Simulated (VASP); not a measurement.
# TiO2 (P1) in VASP: a series of runs

Aim: see how the results for TiO2 move with the level of theory and the settings. Levels: LDA, LDA+U. Tasks: single point.

Everything below comes from runs of VASP 6.6.1. Logs are shortened: lines on timing, memory, paths and dates and some standing lists are left out, and cuts for length are marked.

### 1 The cell of the first run

The typed cell holds 9 atoms: a = 2.968 Å, b = 4.708 Å, c = 7.241 Å, α = 88.08°, β = 78.18°, γ = 90.00°.

### 2 Single point, LDA

INCAR reads:

```
SYSTEM = TiO2
PREC = Accurate ; ENCUT = 520
EDIFF = 1E-6 ; ISMEAR = 0
SIGMA = 0.01 ; LREAL = .False.
LASPH = .True. ; NELM = 80
ALGO = Normal ; ISIF = 2
LWAVE = .False. ; LCHARG = .False.
GGA = CA ; NBANDS = 46
LUSENCCL = .False.
```

KPOINTS reads:

```
Automatic mesh
0
Gamma
  4 2 2
  0 0 0
```

POSCAR reads:

```
TiO2
1.0
    2.9682645463      0.0000000000      0.0000000000
    0.0002080834      4.7076067549      0.0000000000
    1.4835696211      0.2423534620      7.0834647979
Ti O
3 6
Direct
    0.6617081400      0.5204743600      0.6844963600
    0.3446402100      0.4802596500      0.3169598700
    0.0033718700      0.0003888100      0.0007031900
    0.5680256700      0.8153000600      0.8728271800
    0.2294071500      0.7030072800      0.5495147300
    0.9064972100      0.6918369900      0.1951715700
    0.1012362400      0.3089534200      0.8062432200
    0.7779263400      0.2977287500      0.4518780700
    0.4400381600      0.1854376900      0.1285388000
```

Potentials or basis: VASP PAW LDA potentials, release 64 (Ti_sv, O).

Run with:

```
> cat potpaw_LDA.64/Ti_sv/POTCAR potpaw_LDA.64/O/POTCAR > POTCAR
> mpirun -np 1 vasp_std > vasp.out
```

OUTCAR:

```text
SYSTEM = TiO2
   PREC = Accurate
   ENCUT = 520
   EDIFF = 1E-6
   ISMEAR = 0
   LREAL = .False.
   LASPH = .True.
   NELM = 80
   ISIF = 2
   GGA = CA

 ion  position               nearest neighbor table
   1  0.662  0.520  0.684-   5 1.95   5 1.95   4 1.96   7 1.97   7 1.97   8 1.98
   2  0.345  0.480  0.317-   8 1.95   8 1.95   9 1.96   6 1.97   6 1.97   5 1.98
   3  0.003  0.000  0.001-   4 1.96   9 1.96   9 1.96   4 1.96   6 1.97   7 1.97
   4  0.568  0.815  0.873-   3 1.96   1 1.96   3 1.96
   5  0.229  0.703  0.550-   1 1.95   1 1.95   2 1.98
   6  0.906  0.692  0.195-   2 1.97   3 1.97   2 1.97
   7  0.101  0.309  0.806-   3 1.97   1 1.97   1 1.97
   8  0.778  0.298  0.452-   2 1.95   2 1.95   1 1.98
   9  0.440  0.185  0.129-   3 1.96   2 1.96   3 1.96

  LATTYP: Found a triclinic cell.
 ALAT       =     7.2412145089
 B/A-ratio  =     0.4099125282
 C/A-ratio  =     0.6501128718
 COS(alpha) =     0.0000442015
 COS(beta)  =     0.0334776766
 COS(gamma) =     0.2048785627

  Lattice vectors:

 A1 = (   1.4835696211,   0.2423534620,   7.0834647979)
 A2 = (   2.9682645463,   0.0000000000,   0.0000000000)
 A3 = (   0.0002080834,   4.7076067549,   0.0000000000)

Analysis of symmetry for initial positions (statically):
=====================================================================
 Subroutine PRICEL returns:
 Original cell was already a primitive cell.

 Routine SETGRP: Setting up the symmetry group for a
 triclinic supercell.

 Subroutine GETGRP returns: Found  1 space group operations
 (whereof  1 operations were pure point group operations)
 out of a pool of  2 trial point group operations.

The static configuration has the point symmetry C_1 .

Analysis of symmetry for dynamics (positions and initial velocities):
=====================================================================
 Subroutine PRICEL returns:
 Original cell was already a primitive cell.

 Routine SETGRP: Setting up the symmetry group for a
 triclinic supercell.

 Subroutine GETGRP returns: Found  1 space group operations
 (whereof  1 operations were pure point group operations)
 out of a pool of  2 trial point group operations.

The dynamic configuration has the point symmetry C_1 .

 Subroutine INISYM returns: Found  1 space group operations
 (whereof  1 operations are pure point group operations),
 and found     1 'primitive' translations

----------------------------------------------------------------------------------------

                                     Primitive cell

  volume of cell :      98.9802

  direct lattice vectors                    reciprocal lattice vectors
     2.968264546  0.000000000  0.000000000     0.336897195 -0.000014891 -0.070559655
     0.000208083  4.707606755  0.000000000     0.000000000  0.212422161 -0.007267806
     1.483569621  0.242353462  7.083464798     0.000000000  0.000000000  0.141173850

  length of vectors
     2.968264546  4.707606759  7.241214509     0.344206893  0.212546455  0.141173850

  position of ions in fractional coordinates (direct lattice)
     0.661708140  0.520474360  0.684496360
     0.344640210  0.480259650  0.316959870
     0.003371870  0.000388810  0.000703190
     0.568025670  0.815300060  0.872827180
     0.229407150  0.703007280  0.549514730
     0.906497210  0.691836990  0.195171570
     0.101236240  0.308953420  0.806243220
     0.777926340  0.297728750  0.451878070
     0.440038160  0.185437690  0.128538800

  ion indices of the primitive-cell ions
   primitive index   ion index
                 1           1
                 2           2
                 3           3
                 4           4
                 5           5
                 6           6
                 7           7
                 8           8
                 9           9

----------------------------------------------------------------------------------------

 KPOINTS: Automatic mesh

Automatic generation of k-mesh.
 Grid dimensions read from file:
 generate k-points for:    4    2    2

 Generating k-lattice:

  Cartesian coordinates                     Fractional coordinates (reciprocal lattice)
     0.084224299 -0.000003723 -0.017639914     0.250000000  0.000000000  0.000000000
     0.000000000  0.106211080 -0.003633903     0.000000000  0.500000000 -0.000000000
     0.000000000  0.000000000  0.070586925     0.000000000  0.000000000  0.500000000

  Length of vectors
     0.086051723  0.106273227  0.070586925

  Shift w.r.t. Gamma in fractional coordinates (k-lattice)
     0.000000000  0.000000000  0.000000000

 Subroutine IBZKPT returns following result:
 ===========================================

 Found     12 irreducible k-points:

 Following reciprocal coordinates:
            Coordinates               Weight
  0.000000  0.000000  0.000000      1.000000
  0.250000  0.000000  0.000000      2.000000
  0.500000  0.000000  0.000000      1.000000
  0.000000  0.500000  0.000000      1.000000
  0.250000  0.500000  0.000000      2.000000
  0.500000  0.500000  0.000000      1.000000
  0.000000  0.000000  0.500000      1.000000
  0.250000  0.000000  0.500000      2.000000
  0.500000  0.000000  0.500000      1.000000
  0.000000  0.500000  0.500000      1.000000
  0.250000  0.500000  0.500000      2.000000
  0.500000  0.500000  0.500000      1.000000
   k-points           NKPTS =     12   k-points in BZ     NKDIM =     12   number of bands    NBANDS=     46
   number of dos      NEDOS =    301   number of ions     NIONS =      9
   total plane-waves  NPLWV =  46656
   dimension x,y,z NGX =    24 NGY =   36 NGZ =   54
   dimension x,y,z NGXF=    48 NGYF=   72 NGZF=  108
   ions per type =               3   6
   NGX,Y,Z   is equivalent  to a cutoff of  13.44, 12.71, 12.40 a.u.
   NGXF,Y,Z  is equivalent  to a cutoff of  26.88, 25.43, 24.79 a.u.
 SYSTEM =  TiO2
   PREC   = accura    normal or accurate (medium, high low for compatibility)
   ISTART =      0    job   : 0-new  1-cont  2-samecut
   ICHARG =      2    charge: 1-file 2-atom 10-const
   ISPIN  =      1    spin polarized calculation?
   LNONCOLLINEAR =      F non collinear calculations
   LSORBIT =      F    spin-orbit coupling
   LASPH  =      T    aspherical Exc in radial PAW
   ENCUT  =  520.0 eV  38.22 Ry    6.18 a.u.   5.52  8.75 13.46*2*pi/ulx,y,z
   NELM   =     80;   NELMIN=  2; NELMDL= -5     # of ELM steps
   EDIFF  = 0.1E-05   stopping-criterion for ELM
   LREAL  =      F    real-space projection
   EDIFFG = 0.1E-04   stopping-criterion for IOM
   NSW    =      0    number of steps for IOM
   IBRION =     -1    ionic relax: 0-MD 1-quasi-New 2-CG
   NFREE  =      0    steps in history (QN), initial steepest desc. (CG)
   ISIF   =      2    stress and relaxation
   ISYM   =      2    0-nonsym 1-usesym 2-fastsym
   POTIM  = 0.5000    time-step for ionic-motion
   TEBEG  =    0.0;   TEEND  =   0.0 temperature during run
   PSTRESS=    0.0 pullay stress
   NELECT =      72.0000    total number of electrons
   NUPDOWN=      -1.0000    fix difference up-down
   EMIN   =  10.00;   EMAX   =-10.00  energy-range for DOS
   EFERMI =   0.00;   METHOD = LEGACY
   ISMEAR =     0;   SIGMA  =   0.01  broadening in eV -4-tet -1-fermi 0-gaus
   EFERMI_NEDOS =   21; number of points for ismear=-14 and -15
   IALGO  =     38    algorithm
   IMIX   =      4    mixing-type and parameters
     AMIX     =   0.40;   BMIX     =  1.00
     AMIX_MAG =   1.60;   BMIX_MAG =  1.00
  volume/ion in A,a.u.               =      11.00        74.22
  Fermi-wavevector in a.u.,A,eV,Ry     =   1.472322  2.782285 29.493788  2.167732
  Thomas-Fermi vector in A             =   2.587351
   LORBIT       =      0    0 simple, 1 ext, 2 COOP (PROOUT), +10 PAW based schemes
   GGA     = CA    functional components
   LHFCALC =     F    Hartree Fock is set to
   AEXX    =    0.0000 exact exchange contribution
   IVDW    =     0    specifies the selected vdW correction
   LEPSILON=     F    determine dielectric tensor
   LRPA    =     F    only Hartree local field effects (RPA)
 non-spin polarized calculation
 Gauss-broadening in eV      SIGMA  =   0.01
  energy-cutoff  :      520.00
  volume of cell :       98.98
 maximum number of plane-waves:      2704
 NGX is ok and might be reduce to    24
   NGX = 11   NGY = 17   NGZ = 27

 number of electron      71.9999996 magnetization

 Free energy of the ion-electron system (eV)
  ---------------------------------------------------
  ext. energy  EPLUGINS =         0.00000000
  ---------------------------------------------------
  free energy    TOTEN  =       -87.71643662 eV

  energy without entropy =      -87.71643662  energy(sigma->0) =      -87.71643662

 E-fermi :   3.7334     XC(G=0): -11.5850

 val. band max:        3.5402301304   @ k =   0.0000   0.0000   0.0000
 cond. band min:       5.7464624291   @ k =   0.0000   0.0000   0.0000
 fundamental gap:      2.2062322987
 Fermi energy:         3.7333810080

 k-point     1 :       0.0000    0.0000    0.0000
  band No.  band energies     occupation
      1     -52.4088      2.00000
      2     -52.2776      2.00000
      3     -52.2416      2.00000
      4     -29.1044      2.00000
      5     -29.0938      2.00000
      6     -29.0215      2.00000
[... 38 lines left out ...]
     45       8.1352      0.00000
     46       8.7881      0.00000

 k-point     2 :       0.2500    0.0000    0.0000
  band No.  band energies     occupation
      1     -52.3881      2.00000
      2     -52.2518      2.00000
      3     -52.2261      2.00000
      4     -29.1515      2.00000
      5     -29.0688      2.00000
      6     -29.0491      2.00000
[... 38 lines left out ...]
     45       7.8287      0.00000
     46       9.0474      0.00000

 k-point     3 :       0.5000    0.0000    0.0000
  band No.  band energies     occupation
      1     -52.3673      2.00000
      2     -52.2184      2.00000
      3     -52.2179      2.00000
      4     -29.3626      2.00000
      5     -29.2352      2.00000
      6     -29.2295      2.00000
[... 38 lines left out ...]
     45       7.5748      0.00000
     46       8.9471      0.00000

 k-point     4 :       0.0000    0.5000    0.0000
  band No.  band energies     occupation
      1     -52.4085      2.00000
      2     -52.2779      2.00000
      3     -52.2415      2.00000
      4     -29.1499      2.00000
      5     -29.0620      2.00000
      6     -28.9926      2.00000
[... 332 lines left out ...]
     45       7.8591      0.00000
     46       9.3579      0.00000

 k-point    11 :       0.2500    0.5000    0.5000
  band No.  band energies     occupation
      1     -52.3879      2.00000
      2     -52.2519      2.00000
      3     -52.2261      2.00000
      4     -29.1448      2.00000
      5     -29.0778      2.00000
      6     -29.0576      2.00000
[... 38 lines left out ...]
     45       7.4602      0.00000
     46       9.1362      0.00000

 k-point    12 :       0.5000    0.5000    0.5000
  band No.  band energies     occupation
      1     -52.3673      2.00000
      2     -52.2184      2.00000
      3     -52.2179      2.00000
      4     -29.3619      2.00000
      5     -29.2364      2.00000
      6     -29.2291      2.00000
[... 38 lines left out ...]
     45       7.4305      0.00000
     46       8.9979      0.00000

------------------------ aborting loop because EDIFF is reached ----------------------------------------

  FORCE on cell =-STRESS in cart. coord.  units (eV):
  Direction    XX          YY          ZZ          XY          YZ          ZX
  --------------------------------------------------------------------------------------
  -------------------------------------------------------------------------------------
  Total       -5.4565358     -3.8562467     -4.6332550     -0.0154567     -0.1466482      0.0047266
  in kB      -88.3240698    -62.4204461    -74.9977554     -0.2501945     -2.3737702      0.0765088
  external PRESSURE =     -75.2474238 kB  Pullay stress =       0.0000000 kB

 VOLUME and BASIS-vectors are now :
 -----------------------------------------------------------------------------
  energy-cutoff  :      520.00
  volume of cell :       98.98
      direct lattice vectors                 reciprocal lattice vectors
     2.968264546  0.000000000  0.000000000     0.336897195 -0.000014891 -0.070559655
     0.000208083  4.707606755  0.000000000     0.000000000  0.212422161 -0.007267806
     1.483569621  0.242353462  7.083464798     0.000000000  0.000000000  0.141173850

 POSITION                                       TOTAL-FORCE (eV/Angst)
 -----------------------------------------------------------------------------------
      2.97973      2.61608      4.84861        -0.000786      0.050306     -0.171645
      1.49332      2.33769      2.24517         0.003662     -0.046861      0.168135
      0.01105      0.00200      0.00498        -0.001295     -0.001658      0.002374
      2.98112      4.04964      6.18264        -0.003759      0.061650      0.061136
      1.49633      3.44266      3.89247        -0.004187     -0.416765      0.077651
      2.98042      3.30420      1.38249        -0.000841     -0.036990      0.025995
      1.49668      1.64983      5.71100        -0.000669      0.035344     -0.026355
      2.97955      1.51110      3.20086         0.008603      0.415742     -0.076617
      1.49688      0.90412      0.91050        -0.000729     -0.060767     -0.060674
 -----------------------------------------------------------------------------------
    total drift:                                0.000650     -0.000643      0.000180

  FREE ENERGIE OF THE ION-ELECTRON SYSTEM (eV)
  ---------------------------------------------------
  free  energy   TOTEN  =       -87.7164366248 eV

  energy  without entropy=      -87.7164366248  energy(sigma->0) =      -87.71643662
```

Wall time 66 s (1 × NVIDIA H100 80GB with 1 thread of AMD EPYC 7R13 (Zen 3), shared host); peak memory 1.2 GiB.

Results:

- Free energy: -87.7164 eV
- Pressure: -7.5 GPa
- Largest force: 0.424 eV/Å
- Band gap on the k mesh: 2.21 eV, direct

Forces on the atoms (eV/Å):
```
Ti  -0.001  0.050 -0.172
Ti   0.004 -0.047  0.168
Ti  -0.001 -0.002  0.002
O   -0.004  0.062  0.061
O   -0.004 -0.417  0.078
O   -0.001 -0.037  0.026
O   -0.001  0.035 -0.026
O    0.009  0.416 -0.077
O   -0.001 -0.061 -0.061
```

Caveat: the k points lie up to 0.67 Å⁻¹ apart. A k mesh can miss the band edges.

(Continued in part 2 of 2.)
